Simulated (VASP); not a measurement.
# MgPd (R3m) in VASP: a series of runs, part 4 of 4

VASP 6.6.1. Earlier steps stand in the parts before.

### 6 Electric field gradients, r2SCAN (shortest bond scaled by 0.82)

POSCAR

```
MgPd
1.0
    3.1600000000      0.0000000000      0.0000000000
    0.0000000000      3.1600000000      0.0000000000
    0.0000000000      0.0000000000      3.1600000000
Mg Pd
1 1
Direct
   -0.0450000000     -0.0450000000     -0.0450000000
    0.5450000000      0.5450000000      0.5450000000
```

INCAR.step1

```
PREC = Accurate
ENCUT = 750
ISMEAR = -1
SIGMA = 0.05
LREAL = False
LASPH = True
NELM = 120
NBANDS = 21
GGA = PE
ALGO = Normal
EDIFF = 1E-5
LWAVE = True
LCHARG = False
GGA_COMPAT = False
```

INCAR.step2

```
PREC = Accurate
ENCUT = 750
EDIFF = 1E-8
ISMEAR = -1
SIGMA = 0.05
LREAL = False
LASPH = True
NELM = 120
ALGO = Normal
ISIF = 2
LWAVE = False
LCHARG = False
METAGGA = R2SCAN
LMIXTAU = True
LEFG = True
NBANDS = 21
ISTART = 1
GGA_COMPAT = False
```

KPOINTS

```
regular mesh
0
Gamma
  10 10 10
```

Potentials or basis: VASP PAW PBE potentials, release 64 (Mg_sv, Pd_sv_GW).

Command:

```bash
$ cat potpaw_PBE.64/Mg_sv/POTCAR potpaw_PBE.64/Pd_sv_GW/POTCAR > POTCAR
$ cp INCAR.step1 INCAR
$ mpirun -np 1 vasp_std > vasp.out
$ cp INCAR.step2 INCAR
$ mpirun -np 1 vasp_std > vasp.out
```

OUTCAR:

```text
PREC = Accurate
   ENCUT = 750
   EDIFF = 1E-8
   ISMEAR = -1
   LREAL = False
   LASPH = True
   NELM = 120
   ISIF = 2
   METAGGA = R2SCAN
   ISTART = 1

 ion  position               nearest neighbor table
   1  0.955  0.955  0.955-   2 2.24
   2  0.545  0.545  0.545-   1 2.24

  LATTYP: Found a simple cubic cell.
 ALAT       =     3.1600000000

  Lattice vectors:

 A1 = (   3.1600000000,   0.0000000000,   0.0000000000)
 A2 = (   0.0000000000,   3.1600000000,   0.0000000000)
 A3 = (   0.0000000000,   0.0000000000,   3.1600000000)

Analysis of symmetry for initial positions (statically):
=====================================================================
 Subroutine PRICEL returns:
 Original cell was already a primitive cell.

 Routine SETGRP: Setting up the symmetry group for a
 simple cubic supercell.

 Subroutine GETGRP returns: Found  6 space group operations
 (whereof  6 operations were pure point group operations)
 out of a pool of 48 trial point group operations.

The static configuration has the point symmetry C_3v.

Analysis of symmetry for dynamics (positions and initial velocities):
=====================================================================
 Subroutine PRICEL returns:
 Original cell was already a primitive cell.

 Routine SETGRP: Setting up the symmetry group for a
 simple cubic supercell.

 Subroutine GETGRP returns: Found  6 space group operations
 (whereof  6 operations were pure point group operations)
 out of a pool of 48 trial point group operations.

The dynamic configuration has the point symmetry C_3v.

 Subroutine INISYM returns: Found  6 space group operations
 (whereof  6 operations are pure point group operations),
 and found     1 'primitive' translations

----------------------------------------------------------------------------------------

                                     Primitive cell

  volume of cell :      31.5545

  direct lattice vectors                    reciprocal lattice vectors
     3.160000000  0.000000000  0.000000000     0.316455696  0.000000000  0.000000000
     0.000000000  3.160000000  0.000000000     0.000000000  0.316455696  0.000000000
     0.000000000  0.000000000  3.160000000     0.000000000  0.000000000  0.316455696

  length of vectors
     3.160000000  3.160000000  3.160000000     0.316455696  0.316455696  0.316455696

  position of ions in fractional coordinates (direct lattice)
     0.955000000  0.955000000  0.955000000
     0.545000000  0.545000000  0.545000000

  ion indices of the primitive-cell ions
   primitive index   ion index
                 1           1
                 2           2

----------------------------------------------------------------------------------------

 KPOINTS: regular mesh

Automatic generation of k-mesh.
 Grid dimensions read from file:
 generate k-points for:   10   10   10

 Generating k-lattice:

[... 63 lines left out ...]
   EDIFFG = 0.1E-06   stopping-criterion for IOM
   NSW    =      0    number of steps for IOM
   IBRION =     -1    ionic relax: 0-MD 1-quasi-New 2-CG
   NFREE  =      0    steps in history (QN), initial steepest desc. (CG)
   ISIF   =      2    stress and relaxation
   ISYM   =      2    0-nonsym 1-usesym 2-fastsym
   POTIM  = 0.5000    time-step for ionic-motion
   TEBEG  =    0.0;   TEEND  =   0.0 temperature during run
   PSTRESS=    0.0 pullay stress
   NELECT =      28.0000    total number of electrons
   NUPDOWN=      -1.0000    fix difference up-down
   EMIN   =  10.00;   EMAX   =-10.00  energy-range for DOS
   EFERMI =   0.00;   METHOD = LEGACY
   ISMEAR =    -1;   SIGMA  =   0.05  broadening in eV -4-tet -1-fermi 0-gaus
   EFERMI_NEDOS =   21; number of points for ismear=-14 and -15
   IALGO  =     38    algorithm
   IMIX   =      4    mixing-type and parameters
     AMIX     =   0.40;   BMIX     =  1.00
     AMIX_MAG =   1.60;   BMIX_MAG =  1.00
  volume/ion in A,a.u.               =      15.78       106.47
  Fermi-wavevector in a.u.,A,eV,Ry     =   1.573163  2.972847 33.672273  2.474842
  Thomas-Fermi vector in A             =   2.674489
   LORBIT       =      0    0 simple, 1 ext, 2 COOP (PROOUT), +10 PAW based schemes
   METAGGA = R2SCAN    functional components
   LHFCALC =     F    Hartree Fock is set to
   AEXX    =    0.0000 exact exchange contribution
   IVDW    =     0    specifies the selected vdW correction
   LEPSILON=     F    determine dielectric tensor
   LRPA    =     F    only Hartree local field effects (RPA)
 non-spin polarized calculation
  energy-cutoff  :      750.00
  volume of cell :       31.55
 maximum number of plane-waves:      1492
   NGX = 15   NGY = 15   NGZ = 15

 number of electron      28.0000013 magnetization

 Free energy of the ion-electron system (eV)
  ---------------------------------------------------
  ext. energy  EPLUGINS =         0.00000000
  ---------------------------------------------------
  free energy    TOTEN  =       -26.47526959 eV

  energy without entropy =      -26.46809239  energy(sigma->0) =      -26.47168099

 E-fermi :   5.9229     XC(G=0): -12.3894

 val. band max:        5.8614117041   @ k =   0.5000   0.3000   0.2000
 cond. band min:       5.9353664116   @ k =   0.5000   0.5000   0.0000
 fundamental gap:      0.0739547075
 Fermi energy:         5.9229463753

 k-point     1 :       0.0000    0.0000    0.0000
  band No.  band energies     occupation
      1     -80.9831      2.00000
      2     -72.1280      2.00000
      3     -45.9523      2.00000
      4     -45.8625      2.00000
      5     -45.8625      2.00000
      6     -37.2730      2.00000
[... 565 lines left out ...]
     20      21.7587      0.00000
     21      22.6702      0.00000

 [... further k-points ...]

------------------------ aborting loop because EDIFF is reached ----------------------------------------

  FORCE on cell =-STRESS in cart. coord.  units (eV):
  Direction    XX          YY          ZZ          XY          YZ          ZX
  --------------------------------------------------------------------------------------
  -------------------------------------------------------------------------------------
  Total        1.6589856      1.6589856      1.6589856      1.3170544      1.3170544      1.3170544
  in kB       84.2348775     84.2348775     84.2348775     66.8733461     66.8733461     66.8733461
  external PRESSURE =      84.2348775 kB  Pullay stress =       0.0000000 kB

 VOLUME and BASIS-vectors are now :
 -----------------------------------------------------------------------------
  energy-cutoff  :      750.00
  volume of cell :       31.55
      direct lattice vectors                 reciprocal lattice vectors
     3.160000000  0.000000000  0.000000000     0.316455696  0.000000000  0.000000000
     0.000000000  3.160000000  0.000000000     0.000000000  0.316455696  0.000000000
     0.000000000  0.000000000  3.160000000     0.000000000  0.000000000  0.316455696

 POSITION                                       TOTAL-FORCE (eV/Angst)
 -----------------------------------------------------------------------------------
      3.01780      3.01780      3.01780         1.811235      1.811235      1.811235
      1.72220      1.72220      1.72220        -1.811235     -1.811235     -1.811235
 -----------------------------------------------------------------------------------
    total drift:                                0.007656      0.007656      0.007655

  FREE ENERGIE OF THE ION-ELECTRON SYSTEM (eV)
  ---------------------------------------------------
  free  energy   TOTEN  =       -26.4752695884 eV

  energy  without entropy=      -26.4680923895  energy(sigma->0) =      -26.47168099

 Electric field gradients (V/A^2)
---------------------------------------------------------------------
 ion       V_xx      V_yy      V_zz      V_xy      V_xz      V_yz
---------------------------------------------------------------------
   1      -0.000     0.000     0.000    -0.221    -0.221    -0.221
   2      -0.000     0.000    -0.000    13.502    13.502    13.502
---------------------------------------------------------------------

 Electric field gradients after diagonalization (V/A^2)
 (convention: |V_zz| > |V_xx| > |V_yy|)
----------------------------------------------------------------------
 ion       V_xx      V_yy      V_zz     asymmetry (V_yy - V_xx)/ V_zz
----------------------------------------------------------------------
   1       0.221     0.221    -0.441       0.000
   2     -13.502   -13.502    27.004       0.000
----------------------------------------------------------------------

           NMR quadrupolar parameters

 Cq : quadrupolar parameter    Cq=e*Q*V_zz/h
 eta: asymmetry parameters     (V_yy - V_xx)/ V_zz
 Q  : nuclear electric quadrupole moment in mb (millibarn)
----------------------------------------------------------------------
 ion       Cq(MHz)       eta       Q (mb)
----------------------------------------------------------------------
   1      -0.001       0.000       1.000
   2       0.065       0.000       1.000
----------------------------------------------------------------------
```

Wall time 14 min (1 thread of AMD EPYC 7R43 (Zen 3), shared host); peak memory 0.26 GiB.

Results:

```yaml
Free_energy: -26.4753 eV
Pressure: 8.4 GPa
Largest_force: 3.137 eV/Å
Band_gap_on_the_k_mesh: zero (bands 14 and 15 overlap by 3.90 eV)
Largest_electric_field_gradient_by_atom: Mg -0.4; Pd +27.0 V/Å²
```

Forces on the atoms (eV/Å):
```
Mg   1.811  1.811  1.811
Pd  -1.811 -1.811 -1.811
```

Electric field gradients, principal values (V/Å²):
```
atom    least   middle  greatest (by size)
1 Mg    0.221    0.221              -0.441
2 Pd  -13.502  -13.502              27.004
```

Caveat: the cell differs from its parent crystal (shortest bond scaled by 0.82); the cell stands under pressure; without QUAD_EFG the Cq values of the log hold for a quadrupole moment of 1 mb, not for the nuclei; the PAW data sets were made with another functional, which shifts forces and pressure a little.

### 7 The runs side by side

| cell | cutoff (eV) | mended | gap on the mesh (eV) | pressure (GPa) | largest force (eV/Å) |
| --- | --- | --- | --- | --- | --- |
| as given, shortest bond scaled by 0.76 | 580 | - | none | 16.6 | 5.56 |
| as given, shortest bond scaled by 0.7 | 750 | yes | none | 31.0 | 9.96 |
| as given, shortest bond scaled by 0.76 | 750 | yes | none | 17.1 | 5.55 |
| as given, shortest bond scaled by 0.82 | 580 | - | none | 7.9 | 3.14 |
| as given, shortest bond scaled by 0.82 | 750 | yes | none | 8.4 | 3.14 |

Alike in all rows: task electric field gradients; level r2SCAN; potentials or basis VASP PAW PBE potentials, release 64 (Mg_sv, Pd_sv_GW); no spin polarisation; k mesh 10 × 10 × 10; smearing fermi-dirac 0.05 eV.

Caveats: the cell stands under pressure; the PAW data sets were made with another functional, which shifts forces and pressure a little; the cutoff is under 1.25 times the usual one of these potentials, so pressure, stress and relaxed cells hold a basis-set (Pulay) error (at least some runs); atoms lie so close that the PAW spheres overlap strongly, which falsifies energies and pressures (at least some runs).

Absolute energies hang on the potentials; compare differences alone.
